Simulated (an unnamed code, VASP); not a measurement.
# Cross-check of Cs2SO4 between VASP and the unnamed code, part 2 of 2

One calculation is typed for both programs; each brings its own data sets. How far apart do they land? The cell is taken from a series of runs on this material, whose earlier steps may have relaxed, scaled, displaced or heated it; both programs get it as it stands.

VASP 6.6.1 and the unnamed code.

So far: Set-up; VASP: single point, r2SCAN.

## 3. The unnamed code: single point, r2SCAN

Level of this step: the unnamed code beside VASP: Kohn-Sham DFT, plane waves, r2SCAN (unnamed code).

The unnamed code runs on its PAW soft_1 files.

The same cell, functional and mesh now go to the unnamed code, which takes its cutoff from its data sets.

input.yaml

```yaml
crystal:
  lattice:
    - [8.218, 0.0, 0.0]
    - [0.0, 6.244, 0.0]
    - [0.0, 0.0, 10.916]
  atoms:
    - { symbol: Cs, position: [0.989, 0.25, 0.2983] }
    - { symbol: Cs, position: [0.011, 0.75, 0.7017] }
    - { symbol: Cs, position: [0.489, 0.25, 0.2017] }
    - { symbol: Cs, position: [0.511, 0.75, 0.7983] }
    - { symbol: Cs, position: [0.6771, 0.25, 0.5905] }
    - { symbol: Cs, position: [0.3229, 0.75, 0.4095] }
    - { symbol: Cs, position: [0.1771, 0.25, 0.9095] }
    - { symbol: Cs, position: [0.8229, 0.75, 0.0905] }
    - { symbol: S, position: [0.2404, 0.25, 0.5826] }
    - { symbol: S, position: [0.7596, 0.75, 0.4174] }
    - { symbol: S, position: [0.7404, 0.25, 0.9174] }
    - { symbol: S, position: [0.2596, 0.75, 0.0826] }
    - { symbol: O, position: [0.0614, 0.25, 0.5878] }
    - { symbol: O, position: [0.9386, 0.75, 0.4122] }
    - { symbol: O, position: [0.5614, 0.25, 0.9122] }
    - { symbol: O, position: [0.4386, 0.75, 0.0878] }
    - { symbol: O, position: [0.3024, 0.0574, 0.6451] }
    - { symbol: O, position: [0.6976, 0.5574, 0.3549] }
    - { symbol: O, position: [0.8024, 0.4426, 0.8549] }
    - { symbol: O, position: [0.1976, 0.9426, 0.1451] }
    - { symbol: O, position: [0.6976, 0.9426, 0.3549] }
    - { symbol: O, position: [0.3024, 0.4426, 0.6451] }
    - { symbol: O, position: [0.1976, 0.5574, 0.1451] }
    - { symbol: O, position: [0.8024, 0.0574, 0.8549] }
    - { symbol: O, position: [0.2954, 0.25, 0.4546] }
    - { symbol: O, position: [0.7046, 0.75, 0.5454] }
    - { symbol: O, position: [0.7954, 0.25, 0.0454] }
    - { symbol: O, position: [0.2046, 0.75, 0.9546] }
kpoints:
  mp_grid: { grid: [3, 3, 2] }
  band_path:
    path:
      - [[0.0, 0.0, 0.0], [0.0, -0.5, 0.0], [-0.5, -0.5, 0.0], [-0.5, 0.0, 0.0], [0.0, 0.0, 0.0], [0.0, 0.0, -0.5], [0.0, -0.5, -0.5], [-0.5, -0.5, -0.5], [-0.5, 0.0, -0.5], [0.0, 0.0, -0.5]]
      - [[-0.5, 0.0, 0.0], [-0.5, 0.0, -0.5]]
      - [[0.0, -0.5, -0.5], [0.0, -0.5, 0.0]]
      - [[-0.5, -0.5, 0.0], [-0.5, -0.5, -0.5]]
    npoints: 4
scf:
  occupations: { method: fixed }
  n_extra_bands: 32
hamiltonian:
  xc: r2scan
  pseudopotentials: { kind: paw, paw: { folder: soft_1 } }
output:
  optics:
    e_range: [0, 6]
    de: 0.025
    sigma: 0.1
    nscf_kmesh: { grid: [4, 4, 2] }
    kdotp_interpolation: "on"
    bands: { spectra_wanted_up_to: 6 }
  write_bands: true
```

Started as:

```bash
dft run input.yaml --threads 8 --pin off --max-ram 24576MiB --backend cpu --events-out ev --progress --plain --runs-dir out
```

Numbers of over 12 decimals in the logs are rounded to 6 here.

Log:

```text
scf.n_extra_bands = 32 over 96 filled bands (N_el = 192.0): the run solves 128 bands
Engine: dft, aarch64-unknown-linux-gnu
Pseudopotentials: kind: paw
Pseudopotential: Cs, paw, valence charge 9, recommended cutoff 500 eV (meta_gga), soft_1/Cs.paw
Pseudopotential: S, paw, valence charge 6, recommended cutoff 500 eV (meta_gga), soft_1/S.paw
Pseudopotential: O, paw, valence charge 6, recommended cutoff 500 eV (meta_gga), soft_1/O.paw
Functional definition: r2SCAN
  parameter k0 = 0.174
  parameter k1 = 0.065
  parameter a1 = 4.9479
  exchange = r2scan_x(k0 = k0, k1 = k1, a1 = a1)
  correlation = r2scan_c
Crystal: 28 atoms, lattice volume = 560.135 Å³
Basis set: ecut = 500 eV, 14217 PW (Γ), exchange–correlation on 240×192×320 points (64 copies of the dense FFT grid, shifted against one another)
Bands: 128, of which v1, the nominal top of the filled ones, is band 96 counted from 1 (95 counted from 0)
Symmetry: 8 space group operations
Space group: Pnma (ITA 62), of the structure as read, at distance tolerance 8.2e-5 Å
k-points: 8 of 18
Non-local potential: Cs, projectors of the file, l = 0: 3, l = 1: 2, l = 2: 2, l = 3: 2
Non-local potential: S, projectors of the file, l = 0: 2, l = 1: 2, l = 2: 1
Non-local potential: O, projectors of the file, l = 0: 2, l = 1: 2, l = 2: 1
PAW form: soft (Blöchl's): semilocal exchange-correlation on the pseudo side does not see the compensation charge
PAW frozen core: Cs, regenerated for the run's functional (the file was generated under x = pbe(κ = 0.804, μ = 0.219515), c = pbe(β = 0.066725))
PAW frozen core: S, regenerated for the run's functional (the file was generated under x = pbe(κ = 0.804, μ = 0.219515), c = pbe(β = 0.066725))
PAW frozen core: O, regenerated for the run's functional (the file was generated under x = pbe(κ = 0.804, μ = 0.219515), c = pbe(β = 0.066725))
PAW one-centre angular grid: Cs, 302 points (default); XC on 160 Gauss nodes
PAW one-centre angular grid: S, 302 points (default); XC on 160 Gauss nodes
PAW one-centre angular grid: O, 302 points (default); XC on 160 Gauss nodes
Initial density: superposition of atomic densities (chi_scale 0.1, normalization cell, long waves kept (reshape's long-wave potential 0.01 eV rms))
Initial wavefunctions: pseudopotential atomic-orbital guess
Functional: x = r2scan, c = r2scan; τ floored in thin density (d = 2e-4 eV/Å³)
SCF iter   1: F=—  HF=-58238.333525 eV  |F-HF|=—  |Δ(HF+E_count)|=         —  Δρ=6.55e-2  dr2=4.85e1  dr2_τ=1.85e0  ethr=3.10e-3  ⟨swp⟩=5.8  Hψ=4056  notcnv=0  defer=220
preconditioner: auto → Resta (q_TF=auto, 2.282 Å⁻¹)  ε∞=3.2  [insulator: Δε(μ)=4.530 eV  Ē_g=13.627 eV  n_scr=110 (ndim 8)  ℏωp=20.3 eV  f_vac=0.001  ε∞_Penn≈3.2]
SCF iter   2: F=—  HF=-58225.894739 eV  |F-HF|=—  |Δ(HF+E_count)|=    1.24e1  Δρ=2.93e-2  dr2=7.32e0  dr2_τ=4.96e-1  ethr=3.10e-3  ⟨swp⟩=4.0  Hψ=2450  notcnv=0  defer=213
SCF iter   3: F=—  HF=-58224.581108 eV  |F-HF|=—  |Δ(HF+E_count)|=    1.31e0  Δρ=9.34e-3  dr2=4.68e-1  dr2_τ=2.78e-2  ethr=3.10e-3  ⟨swp⟩=3.1  Hψ=1857  notcnv=0  defer=219
SCF iter   4: F=—  HF=-58224.563564 eV  |F-HF|=—  |Δ(HF+E_count)|=   1.75e-2  Δρ=3.83e-3  dr2=6.35e-2  dr2_τ=9.96e-3  ethr=2.44e-4  ⟨swp⟩=2.6  Hψ=1979  notcnv=0  defer=239
SCF iter   5: F=—  HF=-58224.562080 eV  |F-HF|=—  |Δ(HF+E_count)|=   1.48e-3  Δρ=1.04e-3  dr2=4.50e-3  dr2_τ=5.18e-4  ethr=3.31e-5  ⟨swp⟩=3.2  Hψ=1612  notcnv=0  defer=240
SCF iter   6: F=—  HF=-58224.564026 eV  |F-HF|=—  |Δ(HF+E_count)|=   1.95e-3  Δρ=4.69e-4  dr2=9.74e-4  dr2_τ=1.27e-4  ethr=2.35e-6  ⟨swp⟩=3.0  Hψ=1803  notcnv=0  defer=240
SCF iter   7: F=—  HF=-58224.563874 eV  |F-HF|=—  |Δ(HF+E_count)|=   1.52e-4  Δρ=1.77e-4  dr2=1.39e-4  dr2_τ=1.10e-5  ethr=5.07e-7  ⟨swp⟩=2.0  Hψ=1416  notcnv=0  defer=240
SCF iter   8: F=—  HF=-58224.563852 eV  |F-HF|=—  |Δ(HF+E_count)|=   2.18e-5  Δρ=3.33e-5  dr2=6.46e-6  dr2_τ=9.35e-7  ethr=7.24e-8  ⟨swp⟩=2.0  Hψ=1584  notcnv=0  defer=240
SCF iter   9: F=—  HF=-58224.563658 eV  |F-HF|=—  |Δ(HF+E_count)|=   1.95e-4  Δρ=8.93e-6  dr2=4.44e-7  dr2_τ=2.36e-8  ethr=3.37e-9  ⟨swp⟩=3.0  Hψ=2366  notcnv=0  defer=230
SCF iter  10: F=—  HF=-58224.563658 eV  |F-HF|=—  |Δ(HF+E_count)|=   9.23e-8  Δρ=2.81e-6  dr2=3.44e-8  dr2_τ=3.21e-9  ethr=2.31e-10  ⟨swp⟩=2.0  Hψ=1463  notcnv=0  defer=230
SCF iter  11: F=—  HF=-58224.563658 eV  |F-HF|=—  |Δ(HF+E_count)|=   1.01e-9  Δρ=1.47e-6  dr2=8.59e-9  dr2_τ=1.05e-9  ethr=1.79e-11  ⟨swp⟩=3.0  Hψ=1785  notcnv=0  defer=230
SCF iter  12: F=—  HF=-58224.563658 eV  |F-HF|=—  |Δ(HF+E_count)|=   1.14e-9  Δρ=2.22e-7  dr2=2.43e-10  dr2_τ=1.95e-11  ethr=4.48e-12  ⟨swp⟩=2.0  Hψ=1480  notcnv=0  defer=230
SCF iter  13: F=—  HF=-58224.563658 eV  |F-HF|=—  |Δ(HF+E_count)|=  1.67e-10  Δρ=6.99e-8  dr2=2.29e-11  dr2_τ=1.43e-12  ethr=1.00e-12  ⟨swp⟩=1.5  Hψ=1023  notcnv=0  defer=230
SCF iter  14: F=-58224.563658 eV  HF=-58224.563658 eV  |F-HF|=1.46e-11  |Δ(HF+E_count)|=  2.91e-11  Δρ=1.61e-8  dr2=1.34e-12  dr2_τ=1.02e-13  ethr=1.00e-12  ⟨swp⟩=23.2  Hψ=8016  notcnv=0
SCF 1 converged in 14 iterations: F = -58224.563658 eV  dr2 = 1.34e-12
  greatest PAW one-centre occupation: 0.924 electrons in one spin orbital (limit 2), on the Cs atom at site 3 (counted from 0), in its partial waves of l = 0
NSCF: frozen V_eff on 52 k-points
NSCF: frozen V_eff on 18 k-points
output.optics: what the bands over the 154 summed would add to eps1, eps2 and the energy-loss function is held between a lower and an upper bound (13 Lanczos steps). eps1, eps2 and their loss function (loss_summed_bands) are given on every row as the summed bands alone make them. Along an axis, on a row where the two bounds hold the loss function to about 1 % of the greater of itself and 0.5 % of |1/eps|, its cell (loss_completed) is given, with the completed eps1 and eps2 that it is formed of (a cell that is left empty reads nan in the table and null in the record). The two bounds hold it so along every axis on all 241 rows up to 6.000 eV. [rest of the remark cut]
SCF converged after 14 iterations
Free energy (F): -58224.563658 eV
Harris-Foulkes:  -58224.563658 eV  (|F-HF|=1.46e-11)
Internal energy: -58224.563658 eV  (E = F + TS)
E sigma→0 (E₀):  -58224.563658 eV
Fermi energy:    3.884823 eV
--- Per-component energies (eV) ---
  E_band       = -823.249735
  E_kinetic    = 4380.055958
  E_local      = -10774.456006  (includes V_loc(G=0)·N_el)
  E_nonlocal   = 1134.628586
  E_hartree    = 4149.943265
  E_xc         = -2843.406975
  E_vxc        = -3242.601084  (∫ρ·V_xc dr)
  E_paw        = -45802.173108  (= ΣΔE_a)
  E_vpaw       = -809.102304  (= ΣTr[D̂ρ^β])
  E_aug_tail   = 0.004251  (compensation charges beyond the density's cutoff)
  E_vtau       = 188.334351  (kinetic-family band-sum trace: ∫τ·v_τ [+ j·A + Jᵃ·Aᵃ] dr)
  E_ewald      = -8468.608545
  E_core_change = -0.551084  (= ΣΔE_core)
  E_smearing   = -0.000000  (= −TS)
  E_closure    = 0.000000  (closes the sum)
  Σ components = -58224.563658   (vs F -58224.563658, Δ=0.00e0)
--- Band table (eV; the first three rows and the last of 8) ---
  k-point 0: bands = [... 92 lower, 3.7587, 3.7660, 3.8190, 3.8839, 9.9883, 10.7608, 10.9061, 10.9136, ... 28 higher]
  k-point 1: bands = [... 92 lower, 3.7634, 3.7634, 3.8545, 3.8545, 10.6269, 10.6269, 10.9002, 10.9002, ... 28 higher]
  k-point 2: bands = [... 92 lower, 3.7756, 3.8154, 3.8472, 3.8848, 10.8038, 11.0215, 11.0508, 11.1276, ... 28 higher]
  k-point 7: bands = [... 92 lower, 3.7694, 3.7694, 3.8130, 3.8130, 11.0594, 11.0594, 11.1648, 11.1648, ... 28 higher]
```

Run time: 6.7 min. Hardware: 8 threads of Arm Neoverse V2, shared host; peak memory 6.3 GiB.

## 4. Side by side

Known differences besides the potentials themselves: VASP keeps PBE cores, the unnamed code makes them for the functional; fixed occupations in the unnamed code, narrow Gaussian smearing in VASP; the cutoff is 500 eV in the unnamed code and 580 eV in VASP. Total energies have different zeros and are not compared.

Compared:

```csv
quantity,unnamed code,VASP,difference
gap on the k mesh (eV),6.104,6.098,+0.005
```

A gap on the mesh is an upper bound, since the band edges may lie between its points.

## 5. Results

| Quantity | Value |
| --- | --- |
| difference in gap on the k mesh (single point, r2SCAN) | 0.0050 eV |

What this shows: The difference in gap on the k mesh is 0.0050 eV (single point, r2SCAN), within the 0.08 eV picked in this series as the mark of a large difference. How closely two codes agree says nothing of how well the functional describes the real material.

[Lines on the potential files, build, host, timing and source positions are cut from VASP's logs without a mark.]

[Logs are printed without paths, hosts, clocks, repeated set-up lines and the standing remarks that a program may print on its own settings, such as how far it seeks lower states.]

[Hosts, paths, dates, database ids (printed as entryN), source tags and the programs' standing remarks are cut or masked in the printed files.]

[VASP runs that did not converge can be left out without a line of their own.]
